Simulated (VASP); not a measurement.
# GdCu (Pm-3m) in VASP: notebook

GdCu is run at these levels: LDA; tasks: single point.

All numbers are computed with VASP 6.6.1; they aren't measurements. Logs are shortened: lines on timing, memory, paths and dates and some standing lists are left out, and cuts for length are marked.

**1. The cell of the first run**

Symmetry: Pm-3m, No. 221, cubic system. The conventional cell has a = 3.502 Å, b = 3.502 Å, c = 3.502 Å, α = 90.00°, β = 90.00°, γ = 90.00°. Gd (site symmetry m-3m) has 8 Cu at 3.03 Å and 6 Gd at 3.50 Å within 4.0 Å. Cu (site symmetry m-3m) has 8 Gd at 3.03 Å and 6 Cu at 3.50 Å within 4.0 Å.

**2. Single point, LDA**

Input file INCAR:

```
SYSTEM = GdCu
PREC = Accurate
ENCUT = 690
EDIFF = 1E-6
ISMEAR = -1
SIGMA = 0.05
LREAL = .FALSE.
LASPH = .TRUE.
NELM = 300
ALGO = All
ISIF = 2
LWAVE = .FALSE.
LCHARG = .FALSE.
GGA = CA
NBANDS = 22
GGA_COMPAT = .FALSE.
LMAXMIX = 6
ISEARCH = 1
KPAR = 4
```

Input file KPOINTS:

```
regular mesh
0
G
  11 11 11
  0 0 0
```

Input file POSCAR:

```
GdCu
1.0
    3.5020000000      0.0000000000      0.0000000000
    0.0000000000      3.5020000000      0.0000000000
    0.0000000000      0.0000000000      3.5020000000
Gd Cu
1 1
Direct
    0.5000000000      0.5000000000      0.5000000000
    0.0000000000      0.0000000000      0.0000000000
```

Potentials or basis: VASP PAW PBE potentials, release 64 (Gd, Cu).

The run is started by

```bash
cat potpaw_PBE.64/Gd/POTCAR potpaw_PBE.64/Cu/POTCAR > POTCAR
mpirun -np 4 vasp_std > vasp.out
```

OUTCAR:

```text
SYSTEM = GdCu
   PREC = Accurate
   ENCUT = 690
   EDIFF = 1E-6
   ISMEAR = -1
   LREAL = .FALSE.
   LASPH = .TRUE.
   NELM = 300
   ISIF = 2
   GGA = CA

 ion  position               nearest neighbor table
   1  0.500  0.500  0.500-   2 3.03   2 3.03   2 3.03   2 3.03   2 3.03   2 3.03   2 3.03   2 3.03

   2  0.000  0.000  0.000-   1 3.03   1 3.03   1 3.03   1 3.03   1 3.03   1 3.03   1 3.03   1 3.03

  LATTYP: Found a simple cubic cell.
 ALAT       =     3.5020000000

  Lattice vectors:

 A1 = (   3.5020000000,   0.0000000000,   0.0000000000)
 A2 = (   0.0000000000,   3.5020000000,   0.0000000000)
 A3 = (   0.0000000000,   0.0000000000,   3.5020000000)

Analysis of symmetry for initial positions (statically):
=====================================================================
 Subroutine PRICEL returns:
 Original cell was already a primitive cell.

 Routine SETGRP: Setting up the symmetry group for a
 simple cubic supercell.

 Subroutine GETGRP returns: Found 48 space group operations
 (whereof 48 operations were pure point group operations)
 out of a pool of 48 trial point group operations.

The static configuration has the point symmetry O_h .

Analysis of symmetry for dynamics (positions and initial velocities):
=====================================================================
 Subroutine PRICEL returns:
 Original cell was already a primitive cell.

 Routine SETGRP: Setting up the symmetry group for a
 simple cubic supercell.

 Subroutine GETGRP returns: Found 48 space group operations
 (whereof 48 operations were pure point group operations)
 out of a pool of 48 trial point group operations.

The dynamic configuration has the point symmetry O_h .

 Subroutine INISYM returns: Found 48 space group operations
 (whereof 48 operations are pure point group operations),
 and found     1 'primitive' translations

----------------------------------------------------------------------------------------

                                     Primitive cell

  volume of cell :      42.9485

  direct lattice vectors                    reciprocal lattice vectors
     3.502000000  0.000000000  0.000000000     0.285551114  0.000000000  0.000000000
     0.000000000  3.502000000  0.000000000     0.000000000  0.285551114  0.000000000
     0.000000000  0.000000000  3.502000000     0.000000000  0.000000000  0.285551114

  length of vectors
     3.502000000  3.502000000  3.502000000     0.285551114  0.285551114  0.285551114

  position of ions in fractional coordinates (direct lattice)
     0.500000000  0.500000000  0.500000000
     0.000000000  0.000000000  0.000000000

  ion indices of the primitive-cell ions
   primitive index   ion index
                 1           1
                 2           2

----------------------------------------------------------------------------------------

 KPOINTS: regular mesh

Automatic generation of k-mesh.
 Grid dimensions read from file:
 generate k-points for:   11   11   11

 Generating k-lattice:

  Cartesian coordinates                     Fractional coordinates (reciprocal lattice)
     0.025959192  0.000000000  0.000000000     0.090909091  0.000000000  0.000000000
     0.000000000  0.025959192  0.000000000     0.000000000  0.090909091  0.000000000
     0.000000000  0.000000000  0.025959192     0.000000000  0.000000000  0.090909091

  Length of vectors
     0.025959192  0.025959192  0.025959192

  Shift w.r.t. Gamma in fractional coordinates (k-lattice)
     0.000000000  0.000000000  0.000000000

 Subroutine IBZKPT returns following result:
 ===========================================

 Found     56 irreducible k-points:

 Following reciprocal coordinates:
            Coordinates               Weight
  0.000000  0.000000  0.000000      1.000000
  0.090909  0.000000  0.000000      6.000000
  0.181818  0.000000  0.000000      6.000000
  0.272727  0.000000  0.000000      6.000000
  0.363636  0.000000  0.000000      6.000000
  0.454545  0.000000  0.000000      6.000000
[... 16 lines left out ...]
  0.181818  0.090909  0.090909     24.000000
  0.272727  0.090909  0.090909     24.000000
 [... further k-points ...]
   k-points           NKPTS =     56   k-points in BZ     NKDIM =     56   number of bands    NBANDS=     22
   number of dos      NEDOS =    301   number of ions     NIONS =      2
   total plane-waves  NPLWV =  27000
   dimension x,y,z NGX =    30 NGY =   30 NGZ =   30
   dimension x,y,z NGXF=    60 NGYF=   60 NGZF=   60
   ions per type =               1   1
   NGX,Y,Z   is equivalent  to a cutoff of  14.24, 14.24, 14.24 a.u.
   NGXF,Y,Z  is equivalent  to a cutoff of  28.48, 28.48, 28.48 a.u.
 SYSTEM =  GdCu
   PREC   = accura    normal or accurate (medium, high low for compatibility)
   ISTART =      0    job   : 0-new  1-cont  2-samecut
   ICHARG =      2    charge: 1-file 2-atom 10-const
   ISPIN  =      1    spin polarized calculation?
   LNONCOLLINEAR =      F non collinear calculations
   LSORBIT =      F    spin-orbit coupling
   LASPH  =      T    aspherical Exc in radial PAW
   ENCUT  =  690.0 eV  50.71 Ry    7.12 a.u.   7.50  7.50  7.50*2*pi/ulx,y,z
   NELM   =    300;   NELMIN=  2; NELMDL= -5     # of ELM steps
   EDIFF  = 0.1E-05   stopping-criterion for ELM
   LREAL  =      F    real-space projection
   EDIFFG = 0.1E-04   stopping-criterion for IOM
   NSW    =      0    number of steps for IOM
   IBRION =     -1    ionic relax: 0-MD 1-quasi-New 2-CG
   NFREE  =      0    steps in history (QN), initial steepest desc. (CG)
   ISIF   =      2    stress and relaxation
   ISYM   =      2    0-nonsym 1-usesym 2-fastsym
   POTIM  = 0.5000    time-step for ionic-motion
   TEBEG  =    0.0;   TEEND  =   0.0 temperature during run
   PSTRESS=    0.0 pullay stress
   NELECT =      29.0000    total number of electrons
   NUPDOWN=      -1.0000    fix difference up-down
   EMIN   =  10.00;   EMAX   =-10.00  energy-range for DOS
   EFERMI =   0.00;   METHOD = LEGACY
   ISMEAR =    -1;   SIGMA  =   0.05  broadening in eV -4-tet -1-fermi 0-gaus
   EFERMI_NEDOS =   21; number of points for ismear=-14 and -15
   IALGO  =     58    algorithm
   IMIX   =      4    mixing-type and parameters
     AMIX     =   0.40;   BMIX     =  1.00
     AMIX_MAG =   1.60;   BMIX_MAG =  1.00
  volume/ion in A,a.u.               =      21.47       144.92
  Fermi-wavevector in a.u.,A,eV,Ry     =   1.436232  2.714085 28.065597  2.062763
  Thomas-Fermi vector in A             =   2.555443
   LORBIT       =      0    0 simple, 1 ext, 2 COOP (PROOUT), +10 PAW based schemes
   GGA     = CA    functional components
   LHFCALC =     F    Hartree Fock is set to
   AEXX    =    0.0000 exact exchange contribution
   IVDW    =     0    specifies the selected vdW correction
   LEPSILON=     F    determine dielectric tensor
   LRPA    =     F    only Hartree local field effects (RPA)
 non-spin polarized calculation
  energy-cutoff  :      690.00
  volume of cell :       42.95
 maximum number of plane-waves:      1797
 NGX is ok and might be reduce to    30
   NGX = 15   NGY = 15   NGZ = 15

 number of electron      29.0000004 magnetization

 Free energy of the ion-electron system (eV)
  ---------------------------------------------------
  ext. energy  EPLUGINS =         0.00000000
  ---------------------------------------------------
  free energy    TOTEN  =       -10.00794214 eV

  energy without entropy =       -9.66909571  energy(sigma->0) =       -9.83851892

 E-fermi :   3.7914     XC(G=0): -11.2702

 val. band max:        3.7898485900   @ k =   0.3636   0.0909   0.0909
 cond. band min:       3.7905507130   @ k =   0.2727   0.1818   0.0000
 fundamental gap:      0.0007021230
 Fermi energy:         3.7914162354

 k-point     1 :       0.0000    0.0000    0.0000
  band No.  band energies     occupation
      1     -38.0913      2.00000
      2     -15.9884      2.00000
      3     -15.9884      2.00000
      4     -15.9884      2.00000
      5      -2.2313      2.00000
      6       0.3817      2.00000
[... 14 lines left out ...]
     21      10.0383      0.00000
     22      10.4131      0.00000

 k-point     2 :       0.0909    0.0000    0.0000
  band No.  band energies     occupation
      1     -38.0882      2.00000
      2     -16.0439      2.00000
      3     -15.9838      2.00000
      4     -15.9838      2.00000
      5      -2.0815      2.00000
      6       0.4036      2.00000
[... 14 lines left out ...]
     21       9.0940      0.00000
     22      10.1389      0.00000

 k-point     3 :       0.1818    0.0000    0.0000
  band No.  band energies     occupation
      1     -38.0798      2.00000
      2     -16.1895      2.00000
      3     -15.9717      2.00000
      4     -15.9717      2.00000
      5      -1.6536      2.00000
      6       0.4631      2.00000
[... 14 lines left out ...]
     21       8.0645      0.00000
     22       9.6318      0.00000

 k-point     4 :       0.2727    0.0000    0.0000
  band No.  band energies     occupation
      1     -38.0688      2.00000
      2     -16.3732      2.00000
      3     -15.9556      2.00000
      4     -15.9556      2.00000
      5      -1.0009      2.00000
      6       0.5434      2.00000
[... 14 lines left out ...]
     21       7.2259      0.00000
     22       9.5748      0.00000

 k-point     5 :       0.3636    0.0000    0.0000
  band No.  band energies     occupation
      1     -38.0586      2.00000
      2     -16.5355      2.00000
      3     -15.9409      2.00000
      4     -15.9409      2.00000
      5      -0.1992      2.00000
      6       0.6197      2.00000
[... 417 lines left out ...]
 k-point    22 :       0.0909    0.0909    0.0909
  band No.  band energies     occupation
      1     -38.0820      2.00000
      2     -16.0440      2.00000
      3     -16.0291      2.00000
      4     -16.0291      2.00000
      5      -1.7926      2.00000
      6       0.4765      2.00000
[... 14 lines left out ...]
     21       8.8931      0.00000
     22       8.8944      0.00000

 k-point    23 :       0.1818    0.0909    0.0909
  band No.  band energies     occupation
      1     -38.0736      2.00000
      2     -16.1786      2.00000
      3     -16.0243      2.00000
      4     -16.0164      2.00000
      5      -1.3874      2.00000
      6       0.5245      2.00000
[... 14 lines left out ...]
     21       7.8596      0.00000
     22       9.0489      0.00000

 k-point    24 :       0.2727    0.0909    0.0909
  band No.  band energies     occupation
      1     -38.0627      2.00000
      2     -16.3594      2.00000
      3     -16.0064      2.00000
      4     -15.9997      2.00000
      5      -0.7786      2.00000
      6       0.5888      2.00000
[... 14 lines left out ...]
     21       6.9868      0.00000
     22       9.2635      0.00000

 [... further k-points ...]

------------------------ aborting loop because EDIFF is reached ----------------------------------------

  FORCE on cell =-STRESS in cart. coord.  units (eV):
  Direction    XX          YY          ZZ          XY          YZ          ZX
  --------------------------------------------------------------------------------------
  -------------------------------------------------------------------------------------
  Total       -2.0022909     -2.0022909     -2.0022909     -0.0000000     -0.0000000      0.0000000
  in kB      -74.6946216    -74.6946216    -74.6946216     -0.0000000     -0.0000000      0.0000000
  external PRESSURE =     -74.6946216 kB  Pullay stress =       0.0000000 kB

 VOLUME and BASIS-vectors are now :
 -----------------------------------------------------------------------------
  energy-cutoff  :      690.00
  volume of cell :       42.95
      direct lattice vectors                 reciprocal lattice vectors
     3.502000000  0.000000000  0.000000000     0.285551114  0.000000000  0.000000000
     0.000000000  3.502000000  0.000000000     0.000000000  0.285551114  0.000000000
     0.000000000  0.000000000  3.502000000     0.000000000  0.000000000  0.285551114

 POSITION                                       TOTAL-FORCE (eV/Angst)
 -----------------------------------------------------------------------------------
      1.75100      1.75100      1.75100         0.000000      0.000000      0.000000
      0.00000      0.00000      0.00000         0.000000      0.000000      0.000000
 -----------------------------------------------------------------------------------
    total drift:                                0.000000      0.000000      0.000000

  FREE ENERGIE OF THE ION-ELECTRON SYSTEM (eV)
  ---------------------------------------------------
  free  energy   TOTEN  =       -10.0079421372 eV

  energy  without entropy=       -9.6690939544  energy(sigma->0) =       -9.83851805
```

Wall time 52 s (4 MPI ranks of AMD EPYC 7R43 (Zen 3), shared host); peak memory 0.26 GiB.

What came out:

```yaml
Free_energy: -10.0079 eV
Pressure: -7.5 GPa
Band_gap_on_the_k_mesh: zero (an odd number of electrons rules out a gap without spin polarisation)
```

Levels at points of the mesh, in eV from the Fermi level:
```tsv
k point	band 12	band 13	band 14	band 15	band 16	band 17	band 18	band 19
(0.00, 0.00, 0.00)	-0.06	-0.06	-0.04	-0.04	-0.04	0.04	1.03	1.03
```

Caveat: the cell stands under tension; the PAW data sets were made with another functional, which shifts forces and pressure a little; spin-orbit coupling is left out, which moves the levels of the heavy elements; semilocal functionals describe open f shells poorly, which spoils levels, moments and volumes. Spin polarisation is off, so any magnetic state and its effect on volume and gap are missing.

**3. Single point, LDA (18.90 Å³/atom)**

This run uses another cell than the first one, of 18.90 Å³/atom.

Input file INCAR:

```
SYSTEM = GdCu
ALGO = All
EDIFF = 1E-6
ENCUT = 690
GGA = CA
GGA_COMPAT = .FALSE.
ISEARCH = 1
ISIF = 2
ISMEAR = -1
KPAR = 4
LASPH = .TRUE.
LCHARG = .FALSE.
LMAXMIX = 6
LREAL = .FALSE.
LWAVE = .FALSE.
NBANDS = 22
NELM = 300
PREC = Accurate
SIGMA = 0.05
```

Input file KPOINTS:

```
k-points
0
G
  11 11 11
  0 0 0
```

Input file POSCAR:

```
GdCu
1.0
    3.3559104679      0.0000000000      0.0000000000
    0.0000000000      3.3559104679      0.0000000000
    0.0000000000      0.0000000000      3.3559104679
Gd Cu
1 1
Direct
    0.5000000000      0.5000000000      0.5000000000
    0.0000000000      0.0000000000      0.0000000000
```

Potentials or basis: VASP PAW PBE potentials, release 64 (Gd, Cu).

The run is started by

```bash
cat potpaw_PBE.64/Gd/POTCAR potpaw_PBE.64/Cu/POTCAR > POTCAR
mpirun -np 4 vasp_std > vasp.out
```

OUTCAR:

```text
SYSTEM = GdCu
   EDIFF = 1E-6
   ENCUT = 690
   GGA = CA
   ISIF = 2
   ISMEAR = -1
   LASPH = .TRUE.
   LREAL = .FALSE.
   NELM = 300
   PREC = Accurate

 ion  position               nearest neighbor table
   1  0.500  0.500  0.500-   2 2.91   2 2.91   2 2.91   2 2.91   2 2.91   2 2.91   2 2.91   2 2.91

   2  0.000  0.000  0.000-   1 2.91   1 2.91   1 2.91   1 2.91   1 2.91   1 2.91   1 2.91   1 2.91

  LATTYP: Found a simple cubic cell.
 ALAT       =     3.3559104679

  Lattice vectors:

[... 787 lines left out ...]
------------------------ aborting loop because EDIFF is reached ----------------------------------------

  FORCE on cell =-STRESS in cart. coord.  units (eV):
  Direction    XX          YY          ZZ          XY          YZ          ZX
  --------------------------------------------------------------------------------------
  -------------------------------------------------------------------------------------
  Total       -0.2364153     -0.2364153     -0.2364153      0.0000000      0.0000000     -0.0000000
  in kB      -10.0220172    -10.0220172    -10.0220172      0.0000000      0.0000000     -0.0000000
  external PRESSURE =     -10.0220172 kB  Pullay stress =       0.0000000 kB

 VOLUME and BASIS-vectors are now :
 -----------------------------------------------------------------------------
  energy-cutoff  :      690.00
  volume of cell :       37.79
      direct lattice vectors                 reciprocal lattice vectors
     3.355910468  0.000000000  0.000000000     0.297981728  0.000000000  0.000000000
     0.000000000  3.355910468  0.000000000     0.000000000  0.297981728  0.000000000
     0.000000000  0.000000000  3.355910468     0.000000000  0.000000000  0.297981728

 POSITION                                       TOTAL-FORCE (eV/Angst)
 -----------------------------------------------------------------------------------
      1.67796      1.67796      1.67796         0.000000      0.000000      0.000000
      0.00000      0.00000      0.00000         0.000000      0.000000      0.000000
 -----------------------------------------------------------------------------------
    total drift:                                0.000000      0.000000      0.000000

  FREE ENERGIE OF THE ION-ELECTRON SYSTEM (eV)
  ---------------------------------------------------
  free  energy   TOTEN  =       -10.1533834242 eV

  energy  without entropy=       -9.8464289555  energy(sigma->0) =       -9.99990619
```

OSZICAR:

```text
N       E                     dE             d eps       ncg     rms           ort
DAV:   1     0.179572974261E+03    0.17957E+03   -0.14607E+04  1232   0.897E+03
DAV:   2     0.199697226039E+02   -0.15960E+03   -0.14483E+03  1232   0.494E+02
DAV:   3    -0.877444764672E+01   -0.28744E+02   -0.26458E+02  1232   0.170E+02
[... 46 lines left out ...]
CGA:  50    -0.101533798082E+02   -0.12138E-05   -0.12091E-05  1232   0.212E-05   0.109E-07
CGA:  51    -0.101533809764E+02   -0.11682E-05   -0.11670E-05  1232   0.549E-05   0.506E-08
CGA:  52    -0.101533814313E+02   -0.45491E-06   -0.45510E-06  1232   0.298E-05   0.253E-07
CGA:  53    -0.101533825222E+02   -0.10909E-05   -0.10868E-05  1232   0.168E-05   0.286E-07
CGA:  54    -0.101533834242E+02   -0.90198E-06   -0.89555E-06  1232   0.412E-05   0.161E-07
   1 F= -.10153383E+02 E0= -.99999062E+01  d E =-.306954E+00
```

stdout:

```text
POSCAR found type information on POSCAR GdCu
 POSCAR found :  2 types and       2 ions
 scaLAPACK will be used
 -----------------------------------------------------------------------------
|                                                                             |
[... 100 lines left out ...]
 gam= 0.448 trial= 0.333  step=  0.3599 mean=  0.3332
 gam= 1.518 g(H,U,f)=  0.506E-05 0.798E-05 0.269E-06 ort(H,U,f) = 0.244E-05-0.234E-05-0.708E-07
 gam= 1.518 trial= 0.336  step=  0.3005 mean=  0.3359
 gam= 0.000 g(H,U,f)=  0.337E-05 0.230E-05 0.102E-06 ort(H,U,f) = 0.245E-05-0.234E-05-0.695E-07
 gam= 0.000 trial= 0.332  step=  0.1860 mean=  0.3324
 gam= 0.968 g(H,U,f)=  0.316E-05 0.232E-05 0.984E-07 ort(H,U,f) = 0.204E-05-0.203E-05-0.152E-07
 gam= 0.968 trial= 0.318  step=  0.5205 mean=  0
```

Wall time 2.2 min (4 MPI ranks of AMD EPYC 7R43 (Zen 3), shared host); peak memory 0.23 GiB.

Results:

| Quantity | Value |
| --- | --- |
| Free energy | -10.1534 eV |
| Pressure | -1.0 GPa |
| Band gap on the k mesh | zero (an odd number of electrons rules out a gap without spin polarisation) |

Levels at points of the mesh, in eV from the Fermi level:
```tsv
k point	band 11	band 12	band 13	band 14	band 15	band 16	band 17	band 18	band 19	band 20
(0.00, 0.00, 0.00)	-0.08	-0.08	-0.08	-0.04	-0.04	-0.04	0.06	0.98	0.98	6.79
```

Caveat: the PAW data sets were made with another functional, which shifts forces and pressure a little; spin-orbit coupling is left out, which moves the levels of the heavy elements; semilocal functionals describe open f shells poorly, which spoils levels, moments and volumes. Spin polarisation is off, so any magnetic state and its effect on volume and gap are missing.
